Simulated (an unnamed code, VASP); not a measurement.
**Si18PN23 (a cell with a defect): VASP beside the unnamed code**

```
Si N P
1.0
     7.60440    0.00000    0.00000
    -3.80220    6.58560    0.00000
     0.00000    0.00000    8.71890
Si N P
18 23 1
Direct
  0.78717 0.14461 0.08333
  0.76564 0.17228 0.41821
  0.76564 0.17228 0.74846
  0.59117 0.76053 0.25410
  0.59205 0.76278 0.58333
  0.59117 0.76053 0.91257
  0.85539 0.64256 0.08333
  0.82772 0.59337 0.41821
  0.82772 0.59337 0.74846
  0.23947 0.83064 0.25410
  0.23722 0.82927 0.58333
  0.23947 0.83064 0.91257
  0.35744 0.21283 0.08333
  0.40663 0.23436 0.41821
  0.40663 0.23436 0.74846
  0.16936 0.40883 0.25410
  0.17073 0.40795 0.58333
  0.16936 0.40883 0.91257
  0.03960 0.32626 0.08333
  0.02479 0.34130 0.41859
  0.02479 0.34130 0.74808
  0.71491 0.02009 0.25729
  0.70544 0.02589 0.58333
  0.71491 0.02009 0.90938
  0.67374 0.71334 0.08333
  0.65870 0.68349 0.41859
  0.65870 0.68349 0.74808
  0.97991 0.69482 0.25729
  0.97411 0.67955 0.58333
  0.97991 0.69482 0.90938
  0.28666 0.96040 0.08333
  0.31651 0.97521 0.41859
  0.31651 0.97521 0.74808
  0.30518 0.28509 0.25729
  0.32045 0.29456 0.58333
  0.30518 0.28509 0.90938
  0.66667 0.33333 0.42201
  0.66667 0.33333 0.74465
  0.33333 0.66667 0.25003
  0.33333 0.66667 0.58333
  0.33333 0.66667 0.91664
  0.66667 0.33333 0.08333
```

Alike in both runs: functional PBE; k mesh 3 × 3 × 2; occupations fermi-dirac, width 0.01 eV; no spin polarisation.

The unnamed code relaxed the structure, and its values are those at the end. VASP's run is a single point on that final structure, the one shown.

|  | VASP | unnamed code |
| --- | --- | --- |
| version | VASP 6.6.1 | unnamed code |
| potentials or method | VASP PAW PBE potentials, release 64 (Si, N, P) | plane-wave PAW, scalar-relativistic |
| plane-wave cutoff (eV) | 520 | 420 |
| valence electrons in the cell | 192 | 192 |

```tsv
	VASP	unnamed code	unnamed code less VASP
gap on the k mesh at the Fermi level (eV)	2.44	2.44	+0.002
pressure (GPa)	12.8	13.1	+0.28
rms of the force components (eV/Å)	0.009	0.008	-0.0009
```

The unnamed code warned: «stress_scf_threshold_loose».

A hybrid or GW would open this gap; PBE tends to underestimate it.

Time and hardware:

- unnamed code: 115 s of wall time on 1 thread of an Intel Xeon 6975P-C (Granite Rapids), started by `dft run input.yaml --threads 1 --pin off --max-ram 3072MiB --backend cpu --events-out ev --progress --plain --runs-dir out`.

Each time is that of a single run on a host shared with other jobs, which can slow it. The unnamed code's time covers its whole relaxation, of 6 steps. The unnamed code was a development build. These times show the scale of the cost.
